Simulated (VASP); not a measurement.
**CoPtO2: single point with PBE**

CoPtO2:

```xyz
4
Lattice="1.4274 0.8241 5.9610 -1.4274 0.8241 5.9610 0.0000 -1.6483 5.9610" Properties=species:S:1:pos:R:3 pbc="T T T"
Co    0.0000    0.0000    8.9415
Pt    0.0000    0.0000    0.0000
O     0.0000    0.0000   15.8739
O     0.0000    0.0000    2.0091
```

The cell is a database's computed one.

```yaml
Program: VASP 6.6.1
Task: single point
Functional: PBE
Potentials_or_basis: VASP PAW PBE potentials, release 64 (Co, Pt, O)
Cutoff: 520 eV
k_mesh: 18 × 18 × 18
Occupations: gaussian, width 0.1 eV
Spin: no spin polarisation
```

```yaml
Pressure: 0.1 GPa
Largest_force: 0.019 eV/Å
Band_gap_on_the_k_mesh: none (metal or under the smearing width)
```

Forces on the atoms (eV/Å):
```
Co   0.000  0.000  0.000
Pt   0.000  0.000  0.000
O    0.000  0.000  0.019
O    0.000  0.000 -0.019
```

Stress tensor (GPa, compression positive):
```
-0.07  0.00  0.00
 0.00 -0.07  0.00
 0.00  0.00  0.36
```

Levels at points of the mesh, in eV from the Fermi level:
```
           k point  band 12  band 13  band 14  band 15  band 16  band 17  band 18  band 19  band 20  band 21
(0.00, 0.00, 0.00)    -1.86    -1.86    -1.54    -1.54    -1.44     1.83     1.83     2.74     5.58     8.87
(0.50, 0.00, 0.00)    -1.35    -1.21    -0.98     0.05     0.98     1.29     1.30     2.58     6.96     9.95
(0.50, 0.50, 0.00)    -1.75    -1.21    -1.02     0.05     0.14     1.71     2.16     2.59     7.60     9.05
(0.50, 0.50, 0.50)    -1.78    -1.78    -0.84    -0.69    -0.69     1.41     1.41     3.98     4.53     8.71
```

Run time: 31 min on 1 thread of AMD EPYC 9R14 (Zen 4), with other jobs on the host, peak memory 0.79 GiB.

Caveat: an odd number of electrons without spin polarisation forces a metal; a magnetic or distorted state may lie lower; the run has no spin polarisation; semilocal functionals often make such compounds metallic where correlation or magnetic order opens a gap, which also shifts bond lengths. With open d or f shells a metallic result of PBE can be an artefact of self-interaction; +U or a hybrid may open a gap.
